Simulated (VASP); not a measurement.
# SrCa2Si6 (C2/m) in VASP: single point with PBEsol

Aim: the single point of SrCa2Si6 with PBEsol.

All numbers are computed with VASP 6.6.1; they aren't measurements. Logs are shortened: lines on timing, memory, paths and dates and some standing lists are left out, and cuts for length are marked.

## (1) The cell of the first run

Symmetry: C2/m, No. 12, monoclinic system. The conventional cell has a = 12.205 Å, b = 3.969 Å, c = 8.333 Å, α = 90.00°, β = 92.96°, γ = 90.00°. Sr (site symmetry 2/m) has 12 Si at 3.13 to 3.73 Å and 4 Ca at 3.92 Å and 2 Sr at 3.97 Å within 4.1 Å. Ca (site symmetry m) has 12 Si at 3.04 to 3.80 Å and 4 Ca at 3.85 to 3.97 Å and 2 Sr at 3.92 Å within 4.0 Å. Within 3.2 Å of Si (site symmetry m) lie 3 Si at 2.41 to 2.42 Å and 1 Ca at 3.10 Å and 2 Sr at 3.13 Å. Si (site symmetry m) has 3 Si at 2.40 to 2.41 Å and 3 Ca at 3.04 to 3.05 Å within 3.2 Å. Si (site symmetry m) has 3 Si at 2.42 to 2.44 Å and 2 Ca at 3.09 Å and 1 Sr at 3.13 Å within 3.2 Å.

## (2) Single point, PBEsol

The input, INCAR:

```
  PREC = Accurate
  ENCUT = 500
  EDIFF = 1E-6
  ISMEAR = 0
  SIGMA = 0.1
  LREAL = F
  LASPH = T
  NELM = 120
  ALGO = Normal
  ISIF = 2
  LWAVE = F
  LCHARG = F
  GGA = PS
  NBANDS = 37
  GGA_COMPAT = F
```

The input, KPOINTS:

```
Automatic mesh
0
Gamma
  6 6 2
```

The input, POSCAR:

```
SrCa2Si6
1.0
    6.1023370000     -1.9847080000      0.0000000000
    6.1023370000      1.9847080000      0.0000000000
   -0.4300700000      0.0000000000      8.3217810000
Sr Ca Si
1 2 6
Direct
    0.5000000000      0.5000000000      0.0000000000
    0.8305940000      0.8305940000      0.6653120000
    0.1694060000      0.1694060000      0.3346880000
    0.0819200000      0.0819200000      0.7420110000
    0.4140710000      0.4140710000      0.4226600000
    0.7529480000      0.7529480000      0.0849410000
    0.5859290000      0.5859290000      0.5773400000
    0.9180800000      0.9180800000      0.2579890000
    0.2470520000      0.2470520000      0.9150590000
```

Potentials or basis: VASP PAW PBE potentials, release 64 (Sr_sv, Ca_sv, Si).

Launch:

```
> cat potpaw_PBE.64/Sr_sv/POTCAR potpaw_PBE.64/Ca_sv/POTCAR potpaw_PBE.64/Si/POTCAR > POTCAR
> mpirun -np 1 vasp_std > vasp.out
```

OUTCAR:

```text
PREC = Accurate
   ENCUT = 500
   EDIFF = 1E-6
   ISMEAR = 0
   LREAL = F
   LASPH = T
   NELM = 120
   ISIF = 2
   GGA = PS

 ion  position               nearest neighbor table
   1  0.500  0.500  0.000-   4 3.13   4 3.13   8 3.13   8 3.13   6 3.13   9 3.13   6 3.71   9 3.71
                             6 3.71   9 3.71   7 3.73   5 3.73   3 3.92   2 3.92   2 3.92   3 3.92
   2  0.831  0.831  0.665-   7 3.04   5 3.05   5 3.05   9 3.09   9 3.09   4 3.10   1 3.92   1 3.92

   3  0.169  0.169  0.335-   5 3.04   7 3.05   7 3.05   6 3.09   6 3.09   8 3.10   1 3.92   1 3.92

   4  0.082  0.082  0.742-   7 2.41   7 2.41   9 2.42   2 3.10   1 3.13   1 3.13
   5  0.414  0.414  0.423-   7 2.40   8 2.41   8 2.41   3 3.04   2 3.05   2 3.05   1 3.73
   6  0.753  0.753  0.085-   8 2.42   9 2.44   9 2.44   3 3.09   3 3.09   1 3.13   1 3.71   1 3.71

   7  0.586  0.586  0.577-   5 2.40   4 2.41   4 2.41   2 3.04   3 3.05   3 3.05   1 3.73
   8  0.918  0.918  0.258-   5 2.41   5 2.41   6 2.42   3 3.10   1 3.13   1 3.13
   9  0.247  0.247  0.915-   4 2.42   6 2.44   6 2.44   2 3.09   2 3.09   1 3.13   1 3.71   1 3.71

  LATTYP: Found a base centered monoclinic cell.
 ALAT       =    12.2046740000
 B/A-ratio  =     0.3252373640
 C/A-ratio  =     0.6827619163
 COS(beta)  =    -0.0516111667

  Lattice vectors:

 A1 = (   6.1023370000,  -1.9847080000,   0.0000000000)
 A2 = (   6.1023370000,   1.9847080000,   0.0000000000)
 A3 = (  -0.4300700000,   0.0000000000,   8.3217810000)

Analysis of symmetry for initial positions (statically):
=====================================================================
 Subroutine PRICEL returns:
 Original cell was already a primitive cell.

 Routine SETGRP: Setting up the symmetry group for a
 base centered monoclinic supercell.

 Subroutine GETGRP returns: Found  4 space group operations
 (whereof  4 operations were pure point group operations)
 out of a pool of  4 trial point group operations.

The static configuration has the point symmetry C_2h.

Analysis of symmetry for dynamics (positions and initial velocities):
=====================================================================
 Subroutine PRICEL returns:
 Original cell was already a primitive cell.

 Routine SETGRP: Setting up the symmetry group for a
 base centered monoclinic supercell.

 Subroutine GETGRP returns: Found  4 space group operations
 (whereof  4 operations were pure point group operations)
 out of a pool of  4 trial point group operations.

The dynamic configuration has the point symmetry C_2h.

 Subroutine INISYM returns: Found  4 space group operations
 (whereof  4 operations are pure point group operations),
[... 119 lines left out ...]
   TEBEG  =    0.0;   TEEND  =   0.0 temperature during run
   PSTRESS=    0.0 pullay stress
   NELECT =      54.0000    total number of electrons
   NUPDOWN=      -1.0000    fix difference up-down
   EMIN   =  10.00;   EMAX   =-10.00  energy-range for DOS
   EFERMI =   0.00;   METHOD = LEGACY
   ISMEAR =     0;   SIGMA  =   0.10  broadening in eV -4-tet -1-fermi 0-gaus
   EFERMI_NEDOS =   21; number of points for ismear=-14 and -15
   IALGO  =     38    algorithm
   IMIX   =      4    mixing-type and parameters
     AMIX     =   0.40;   BMIX     =  1.00
     AMIX_MAG =   1.60;   BMIX_MAG =  1.00
  volume/ion in A,a.u.               =      22.40       151.14
  Fermi-wavevector in a.u.,A,eV,Ry     =   1.055342  1.994306 15.153433  1.113746
  Thomas-Fermi vector in A             =   2.190536
   LORBIT       =      0    0 simple, 1 ext, 2 COOP (PROOUT), +10 PAW based schemes
   GGA     = PS    functional components
   LHFCALC =     F    Hartree Fock is set to
   AEXX    =    0.0000 exact exchange contribution
   IVDW    =     0    specifies the selected vdW correction
   LEPSILON=     F    determine dielectric tensor
   LRPA    =     F    only Hartree local field effects (RPA)
 non-spin polarized calculation
 Gauss-broadening in eV      SIGMA  =   0.10
  energy-cutoff  :      500.00
  volume of cell :      201.58
 maximum number of plane-waves:      5136
   NGX = 23   NGY = 23   NGZ = 31

 number of electron      54.0000001 magnetization

 Free energy of the ion-electron system (eV)
  ---------------------------------------------------
  ext. energy  EPLUGINS =         0.00000000
  ---------------------------------------------------
  free energy    TOTEN  =       -44.23168137 eV

  energy without entropy =      -44.22624752  energy(sigma->0) =      -44.22896444

 E-fermi :   5.4684     XC(G=0):  -9.6219

 val. band max:        5.4337027686   @ k =   0.1667   0.1667   0.5000
 cond. band min:       5.5402902749   @ k =  -0.3333   0.1667   0.5000
 fundamental gap:      0.1065875063
 Fermi energy:         5.4684144205

 k-point     1 :       0.0000    0.0000    0.0000
  band No.  band energies     occupation
      1     -35.6134      2.00000
      2     -35.6070      2.00000
      3     -29.8715      2.00000
      4     -16.7988      2.00000
      5     -16.7893      2.00000
      6     -16.7548      2.00000
[... 949 lines left out ...]
     36       7.8985      0.00000
     37       8.1752      0.00000

 [... further k-points ...]

------------------------ aborting loop because EDIFF is reached ----------------------------------------

  FORCE on cell =-STRESS in cart. coord.  units (eV):
  Direction    XX          YY          ZZ          XY          YZ          ZX
  --------------------------------------------------------------------------------------
  -------------------------------------------------------------------------------------
  Total       -2.7283835     -2.8783689     -2.3006834      0.0000000      0.0000000      0.2694750
  in kB      -21.6858728    -22.8779944    -18.2864056      0.0000000      0.0000000      2.1418547
  external PRESSURE =     -20.9500910 kB  Pullay stress =       0.0000000 kB

 VOLUME and BASIS-vectors are now :
 -----------------------------------------------------------------------------
  energy-cutoff  :      500.00
  volume of cell :      201.58
      direct lattice vectors                 reciprocal lattice vectors
     6.102337000 -1.984708000  0.000000000     0.081935822 -0.251926228  0.004234447
     6.102337000  1.984708000  0.000000000     0.081935822  0.251926228  0.004234447
    -0.430070000  0.000000000  8.321781000     0.000000000  0.000000000  0.120166585

 POSITION                                       TOTAL-FORCE (eV/Angst)
 -----------------------------------------------------------------------------------
      6.10234      0.00000      0.00000        -0.000000      0.000000      0.000000
      9.85100      0.00000      5.53658        -0.043300      0.000000      0.046692
      1.92361      0.00000      2.78520         0.043300      0.000000     -0.046692
      0.68069      0.00000      6.17485         0.037140      0.000000     -0.008680
      4.87183      0.00000      3.51728         0.021935      0.000000     -0.007125
      9.15295      0.00000      0.70686         0.027834      0.000000     -0.029928
      6.90278      0.00000      4.80450        -0.021935      0.000000      0.007125
     11.09391      0.00000      2.14693        -0.037140      0.000000      0.008680
      2.62165      0.00000      7.61492        -0.027834      0.000000      0.029928
 -----------------------------------------------------------------------------------
    total drift:                                0.000000     -0.000000     -0.000000

  FREE ENERGIE OF THE ION-ELECTRON SYSTEM (eV)
  ---------------------------------------------------
  free  energy   TOTEN  =       -44.2316813670 eV

  energy  without entropy=      -44.2262475192  energy(sigma->0) =      -44.22896444
```

It took 9.1 min on 1 thread of Intel Xeon 8259CL, shared host; peak memory 0.48 GiB.

What came out:

```yaml
Free_energy: -44.2317 eV
Pressure: -2.1 GPa
Largest_force: 0.064 eV/Å
Band_gap_on_the_k_mesh: zero (bands 27 and 28 overlap by 0.71 eV)
```

Forces in eV/Å, atoms in the order of the input:
```
Sr   0.000  0.000  0.000
Ca  -0.043  0.000  0.047
Ca   0.043  0.000 -0.047
Si   0.037  0.000 -0.009
Si   0.022  0.000 -0.007
Si   0.028  0.000 -0.030
Si  -0.022  0.000  0.007
Si  -0.037  0.000  0.009
Si  -0.028  0.000  0.030
```

Caveat: the k points lie up to 0.38 Å⁻¹ apart, too coarse for converged energies and pressures of a metal; the PAW data sets were made with another functional, which shifts forces and pressure a little.

The gap in the log of VASP goes by the Fermi energy; the results here count the filled bands.